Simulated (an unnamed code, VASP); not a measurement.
**MoSe2 in two plane-wave programs**

One calculation is typed for both programs; each brings its own data sets. How far apart do they land? Of the first pair: The structure shown is the start of the unnamed-code relaxation below; VASP solves that cell, so the two are compared at the walk's first step.

Program: the unnamed code. Level of theory: plane waves, with VASP 6.6.1 beside it; revPBE. Results are calculated unless marked as measured.

## (1) The structure

The cell holds 3 atoms: 1 Mo and 2 Se. Cell: a = 3.406 Å, b = 3.406 Å, c = 30.369 Å, α = 90.0°, β = 90.0°, γ = 60.0°. Vacuum lies along c. The height across the vacuum is the one that the program set for its solve, not the one typed.

## (2) the unnamed code: relaxation, revPBE

The unnamed code runs on its default PAW (the set named soft_2) files.

The two programs are compared at the cell with which this relaxation starts, whose forces are those of its first step.

The input, input.yaml:

```yaml
crystal:
  lattice:
    - [3.4062115433, 0.0, 0.0]
    - [1.7031057716, 2.9498657272, 0.0]
    - [0.0, 0.0, 19.05749833]
  atoms:
    - { symbol: Mo, position: [0.3333333333, 0.3333333333, 0.5] }
    - { symbol: Se, position: [0.0, 0.0, 0.41383205] }
    - { symbol: Se, position: [0.6666666667, 0.6666666667, 0.58616795] }
  periodic: [true, true, false]
kpoints:
  mp_grid: { grid: [8, 8, 1] }
scf:
  occupations: { method: fermi_dirac, width: 0.05 }
hamiltonian:
  xc: revpbe
output:
  forces: true
  stress: true
  write_density: true
  write_potential: true
  elf: true
  volumetric_format: npy
relax:
  f_tol: 0.02
  max_steps: 50
  cell: {}
```

Command:

```console
> dft run input.yaml --threads 1 --pin off --max-ram 4096MiB --backend cpu --events-out ev --progress --plain --runs-dir out
```

Numbers of over 12 decimals in the logs are rounded to 6 here.

Output:

```text
Warning: crystal.periodic: the lattice vector that does not repeat stood 0.000° off the slab's normal, 19.057 Å along it as the deck builds it. The run solves the slab on a vector along the normal, 30.369 Å long, with every atom where it was (on the deck's vector they left 15.77 Å outside them, and the widest stretch free of ions among them is 1.64 Å). A fractional position that the run reports is one of the run's ce [...]
crystal.periodic: the lattice vector that does not repeat stood 0.000° off the slab's normal, 19.057 Å along it as the deck builds it. The run solves the slab on a vector along the normal, 30.369 Å long, with every atom where it was (on the deck's vector they left 15.77 Å outside them, and the widest stretch free of ions among them is 1.64 Å). A fractional position that the run reports is one of the run's cell, which [...]
Engine: dft, aarch64-unknown-linux-gnu
Pseudopotentials: kind: paw
Pseudopotential: Mo, paw, valence charge 14, recommended cutoff 420 eV (normal), Mo.paw
Pseudopotential: Se, paw, valence charge 16, recommended cutoff 420 eV (normal), Se.paw
Functional definition: revPBE
  parameter kappa = 1.245
  parameter beta = 0.066725
  exchange = pbe_x(kappa = kappa, mu = beta*pi^2/3)
  correlation = pbe_c(beta = beta)
Crystal: 3 atoms, lattice volume = 305.139 Å³
Basis set: ecut = 420 eV, 5957 PW (Γ), exchange–correlation on 48×48×432 points (8 copies of the dense FFT grid, shifted against one another)
Bands: 28, of which v1, the nominal top of the filled ones, is band 23 counted from 1 (22 counted from 0)
Symmetry: 12 space group operations
Space group: P-3m1 (ITA 164), of the structure as read, at distance tolerance 6.7e-5 Å
k-points: 10 of 64
Non-local potential: Mo, projectors of the file, l = 0: 3, l = 1: 2, l = 2: 2, l = 3: 1
Non-local potential: Se, projectors of the file, l = 0: 2, l = 1: 2, l = 2: 3, l = 3: 1
PAW form: soft (Blöchl's): semilocal exchange-correlation on the pseudo side does not see the compensation charge
PAW frozen core: Mo, regenerated for the run's functional, and the local potential with it (the file was generated under x = pbe(κ = 0.804, μ = 0.219515), c = pbe(β = 0.066725))
PAW frozen core: Se, regenerated for the run's functional, and the local potential with it (the file was generated under x = pbe(κ = 0.804, μ = 0.219515), c = pbe(β = 0.066725))
PAW one-centre angular grid: Mo, 590 points (default); XC on 64 Gauss nodes
PAW one-centre angular grid: Se, 590 points (default); XC on 64 Gauss nodes
Initial density: superposition of atomic densities (neutral atoms: chi_scale 0, normalization atom), corrected by the library's trained network
Initial wavefunctions: pseudopotential atomic-orbital guess
Functional: x = revpbe(κ = 1.245, μ = 0.219515), c = pbe(β = 0.066725)
[...]
SCF iter   5: F=—  HF=-15909.100932 eV  |F-HF|=—  |Δ(HF+E_count)|=   9.37e-6  Δρ=1.89e-5  dr2=7.99e-7  ethr=1.95e-8  ⟨swp⟩=3.6  Hψ=653  notcnv=0
SCF iter   6: F=-15909.100934 eV  HF=-15909.100933 eV  |F-HF|=8.88e-8  |Δ(HF+E_count)|=   1.41e-6  Δρ=3.92e-6  dr2=4.18e-8  ethr=6.52e-10  ⟨swp⟩=15.1  Hψ=2609  notcnv=0
SCF 2 converged in 6 iterations: F = -15909.100934 eV  dr2 = 4.18e-8
relax step   2: F+E_penalty+E_count = -15909.10093355 eV  Δ(F+E_penalty+E_count) = -2.974e-2 eV  max|allowed force component| = 3.119e-1 eV/Å  Δτ_max = 0.0860 Å  P = -1.406 N/m  Ω = 293.433 Å³  energy of the carried Pulay correction = +3.218e-4 eV  fix = [c, alpha, beta]  reactions: c -0.000 N/m  (6 SCF iters, dr2 threshold 3.00e-7 eV, accepted)
[...]
relax step   3: F+E_penalty+E_count = -15909.11089087 eV  Δ(F+E_penalty+E_count) = -9.957e-3 eV  max|allowed force component| = 5.230e-2 eV/Å  Δτ_max = 0.0135 Å  P = -0.331 N/m  Ω = 290.686 Å³  energy of the carried Pulay correction = +3.991e-4 eV  fix = [c, alpha, beta]  reactions: c -0.000 N/m  (5 SCF iters, dr2 threshold 3.00e-7 eV, accepted)
[...]
relax step   4: F+E_penalty+E_count = -15909.11140531 eV  Δ(F+E_penalty+E_count) = -5.144e-4 eV  max|allowed force component| = 5.487e-4 eV/Å  Δτ_max = 0.0001 Å  P = +0.022 N/m  Ω = 289.187 Å³  energy of the carried Pulay correction = +4.417e-4 eV  fix = [c, alpha, beta]  reactions: c +0.000 N/m  (4 SCF iters, dr2 threshold 1.71e-7 eV, accepted)
[...]
relax step   5: F+E_penalty+E_count = -15909.11096195 eV  Δ(F+E_penalty+E_count) = +4.434e-4 eV  max|allowed force component| = 8.157e-4 eV/Å  Δτ_max = 0.0000 Å  P = +0.023 N/m  Ω = 289.187 Å³  fix = [c, alpha, beta]  reactions: c +0.000 N/m  stress off target by 2.28e-2 N/m on what of the cell is left free  SCF on the basis re-selected at this cell (its energy is not comparable with the rows above)  (6 SCF iters)
basis re-selected at this cell: Δ(F+E_penalty+E_count) = +4.434e-4 eV, ΔP = +0.001 N/m vs the last step (what re-selecting the basis moved, of the pressure what is left beyond the Pulay correction that the steps carried, after the strain that the cell walked since its last selection, with what the two solves' SCF thresholds leave and, on support functions, any second-order correction that the steps lacked; it is no m [...]
SCF converged after 6 iterations
Free energy (F): -15909.110962 eV
Harris-Foulkes:  -15909.110962 eV  (|F-HF|=1.35e-10)
Internal energy: -15909.094515 eV  (E = F + TS)
E sigma→0 (E₀):  -15909.102738 eV
Entropy (-TS):   -0.016447 eV (-5.482 meV/atom)
Fermi energy:    -4.470572 eV
--- Per-component energies (eV) ---
  E_band       = -1607.612912
  E_kinetic    = 676.300786
  E_local      = -123245.154579  (includes V_loc(G=0)·N_el)
  E_nonlocal   = -1050.428104
  E_hartree    = 61069.857215
  E_xc         = -391.661777
  E_vxc        = -424.388986  (∫ρ·V_xc dr)
  E_paw        = -7037.067877  (= ΣΔE_a)
  E_vpaw       = 296.344689  (= ΣTr[D̂ρ^β])
  E_aug_tail   = -0.001109  (compensation charges beyond the density's cutoff)
  E_ewald      = 54069.521378
  E_core_change = -0.460447  (= ΣΔE_core)
  E_smearing   = -0.016447  (= −TS)
  E_closure    = 0.000000  (closes the sum)
  Σ components = -15909.110962   (vs F -15909.110962, Δ=0.00e0)
--- Forces (eV/Å), atoms counted from 1 ---
  atom   1  Mo     0.00000000     0.00000000     0.00000000
  atom   2  Se     0.00000000    -0.00000000    -0.00081574
  atom   3  Se    -0.00000000     0.00000000     0.00081574
  max |Σ_I F_I| component: 2.31e-18 eV/Å
--- 2D stress c σ (N/m, compression-positive) ---
        0.022841       0.000000       0.000000
        0.000000       0.022841       0.000000
        0.000000       0.000000       0.000000
  P = ½ c Tr σ = 0.0228 N/m
--- Band table (eV; the first three rows and the last of 10) ---
  k-point 0: bands = [... 19 lower, -7.3747, -5.6107, -5.2533, -5.2533, -4.0925, -4.0925, -1.3232, -1.3232, ... 1 higher]
  k-point 1: bands = [... 19 lower, -6.8284, -6.2666, -5.6995, -5.5417, -4.1986, -3.7585, -2.1774, -1.4675, ... 1 higher]
  k-point 2: bands = [... 19 lower, -7.4792, -6.7579, -5.9928, -5.9092, -4.0669, -3.6123, -2.3795, -1.5273, ... 1 higher]
  k-point 9: bands = [... 19 lower, -8.3253, -8.3229, -7.6818, -4.6111, -3.8578, -3.4952, -2.1624, -1.2315, ... 1 higher]
  the weakly bound empty levels are not read free of the cell's end (no_gap_told)
--- Relaxed structure (4 steps of the walk, 4 accepted, 1 SCFs on fresh bases) ---
  F+E_penalty+E_count = -15909.11096195 eV   max|allowed force component| = 8.157e-4 eV/Å   (the final SCF, on the basis selected at the relaxed cell)
  cell:  # Å, volume = 289.1870 Å³
    - [3.315979, 2.810284278373036e-11, 0]
    - [1.657990, 2.871722, 0]
    - [0, 0, 30.368582]
  atoms:
    - { symbol: Mo, position: [0.333333, 0.333333, 0.313770] }
    - { symbol: Se, position: [-1.3675603547841185e-18, 0, 0.257303] }
    - { symbol: Se, position: [0.666667, 0.666667, 0.370237] }
```

Wall time 27 s (1 thread of Arm Neoverse V1, shared host); peak memory 0.5 GiB.

## (3) VASP: single point, revPBE, start cell, pair 1

The same cell, functional, mesh and smearing now go to VASP, with its own data sets.

Lines of VASP's logs that name or quote its potential files are left out.

The input, INCAR:

```
SYSTEM = MoSe2
PREC = Accurate
ENCUT = 400
EDIFF = 1E-06
NELM = 120
ISMEAR = -1
SIGMA = 0.05
LREAL = .FALSE.
ALGO = Normal
GGA = RE
NBANDS = 19
LASPH = .TRUE.
LORBIT = 11
LWAVE = .FALSE.
LCHARG = .FALSE.
ISIF = 2
LDIPOL = .TRUE.
IDIPOL = 3
DIPOL = 0.5 0.5 0.314
LVHAR = .TRUE.
GGA_COMPAT = .FALSE.
NELMDL = -8
```

The input, POSCAR:

```
MoSe2
1.0
    3.4062120000      0.0000000000      0.0000000000
    1.7031060000      2.9498660000      0.0000000000
    0.0000000000      0.0000000000     30.3685820000
Mo Se
1 2
Direct
    0.3333332768      0.3333334463      0.3137699679
    0.0000000000      0.0000000000      0.2596961557
    0.6666667232      0.6666665537      0.3678438131
```

The input, KPOINTS:

```
Automatic mesh
0
Gamma
8 8 1
0 0 0
```

The projector-augmented-wave data sets are Mo_sv and Se (PBE family, release 64).

Command:

```console
> mpirun -np 1 vasp_std
```

Output:

```text
[banner, memory and clock lines left out]
running    1 mpi-ranks, on    1 nodes
 distrk:  each k-point on    1 cores,    1 groups
 distr:  one band on    1 cores,    1 groups

 POSCAR found type information on POSCAR MoSe
 POSCAR found :  2 types and       3 ions
|                                                                             |
|               ----> ADVICE to this user running VASP <----                  |
|                                                                             |
|     You enforced a specific xc type in the INCAR file but a different       |
|     [... a line on the potential file left out ...]
|     I HOPE YOU KNOW WHAT YOU ARE DOING!                                     |
|                                                                             |

 LDA part: xc-table for (Slater+PW92), standard interpolation
 POSCAR, INCAR and KPOINTS ok, starting setup
 FFT: planning ... GRIDC
 FFT: planning ... GRID_SOFT
 FFT: planning ... GRID
 WAVECAR not read
 entering main loop
       N       E                     dE             d eps       ncg     rms          rms(c)
DAV:   1     0.130156944727E+03    0.13016E+03   -0.11327E+04   540   0.820E+02
DAV:   2    -0.747067750874E+01   -0.13763E+03   -0.13565E+03   523   0.187E+02
DAV:   3    -0.191921537081E+02   -0.11721E+02   -0.11644E+02   506   0.503E+01
DAV:   4    -0.193271828108E+02   -0.13503E+00   -0.13416E+00   516   0.579E+00
DAV:   5    -0.193289043788E+02   -0.17216E-02   -0.17207E-02   491   0.649E-01
DAV:   6    -0.193289394757E+02   -0.35097E-04   -0.35096E-04   502   0.909E-02
DAV:   7    -0.193289404718E+02   -0.99614E-06   -0.99631E-06   499   0.141E-02
DAV:   8    -0.193289405036E+02   -0.31777E-07   -0.31460E-07   414   0.250E-03    0.156E+01
DAV:   9    -0.188521966207E+02    0.47674E+00   -0.13917E+01   383   0.189E+01    0.598E+00
DAV:  10    -0.186155963888E+02    0.23660E+00   -0.10616E+01   397   0.158E+01    0.534E+00
DAV:  11    -0.182155006856E+02    0.40010E+00   -0.19709E+00   392   0.713E+00    0.985E-01
DAV:  12    -0.182157438087E+02   -0.24312E-03   -0.72778E-02   446   0.160E+00    0.585E-01
DAV:  13    -0.182121378451E+02    0.36060E-02   -0.18795E-02   430   0.752E-01    0.145E-01
DAV:  14    -0.182111905827E+02    0.94726E-03   -0.10600E-03   467   0.181E-01    0.433E-02
[...]
DAV:  19    -0.182103858334E+02   -0.74689E-05   -0.46083E-06   485   0.102E-02    0.345E-03
DAV:  20    -0.182104383271E+02   -0.52494E-04   -0.52339E-06   409   0.106E-02    0.340E-03
DAV:  21    -0.182104582078E+02   -0.19881E-04   -0.10255E-06   360   0.419E-03    0.144E-03
DAV:  22    -0.182104727918E+02   -0.14584E-04   -0.88820E-07   377   0.300E-03    0.544E-04
DAV:  23    -0.182104818680E+02   -0.90762E-05   -0.25624E-07   330   0.139E-03    0.472E-04
DAV:  24    -0.182104856857E+02   -0.38177E-05   -0.90979E-08   320   0.945E-04    0.125E-04
DAV:  25    -0.182104886462E+02   -0.29605E-05   -0.81122E-08   311   0.713E-04    0.145E-04
DAV:  26    -0.182104891965E+02   -0.55029E-06   -0.44687E-09   269   0.273E-04
   1 F= -.18210489E+02 E0= -.18204207E+02  d E =-.125636E-01
```

Hardware: 1 MPI rank of Intel Xeon Platinum 8488C (Sapphire Rapids), shared host.

[end of part 1 of 2]

[Lines on the potential files, build, host, timing and source positions are cut from VASP's logs without a mark.]

[Logs are printed without paths, hosts, clocks, repeated set-up lines and the standing remarks that a program may print on its own settings, such as how far it seeks lower states.]

[Hosts, paths, dates, database ids (printed as entryN), source tags and the programs' standing remarks are cut or masked in the printed files.]

[VASP runs that did not converge can be left out without a line of their own.]
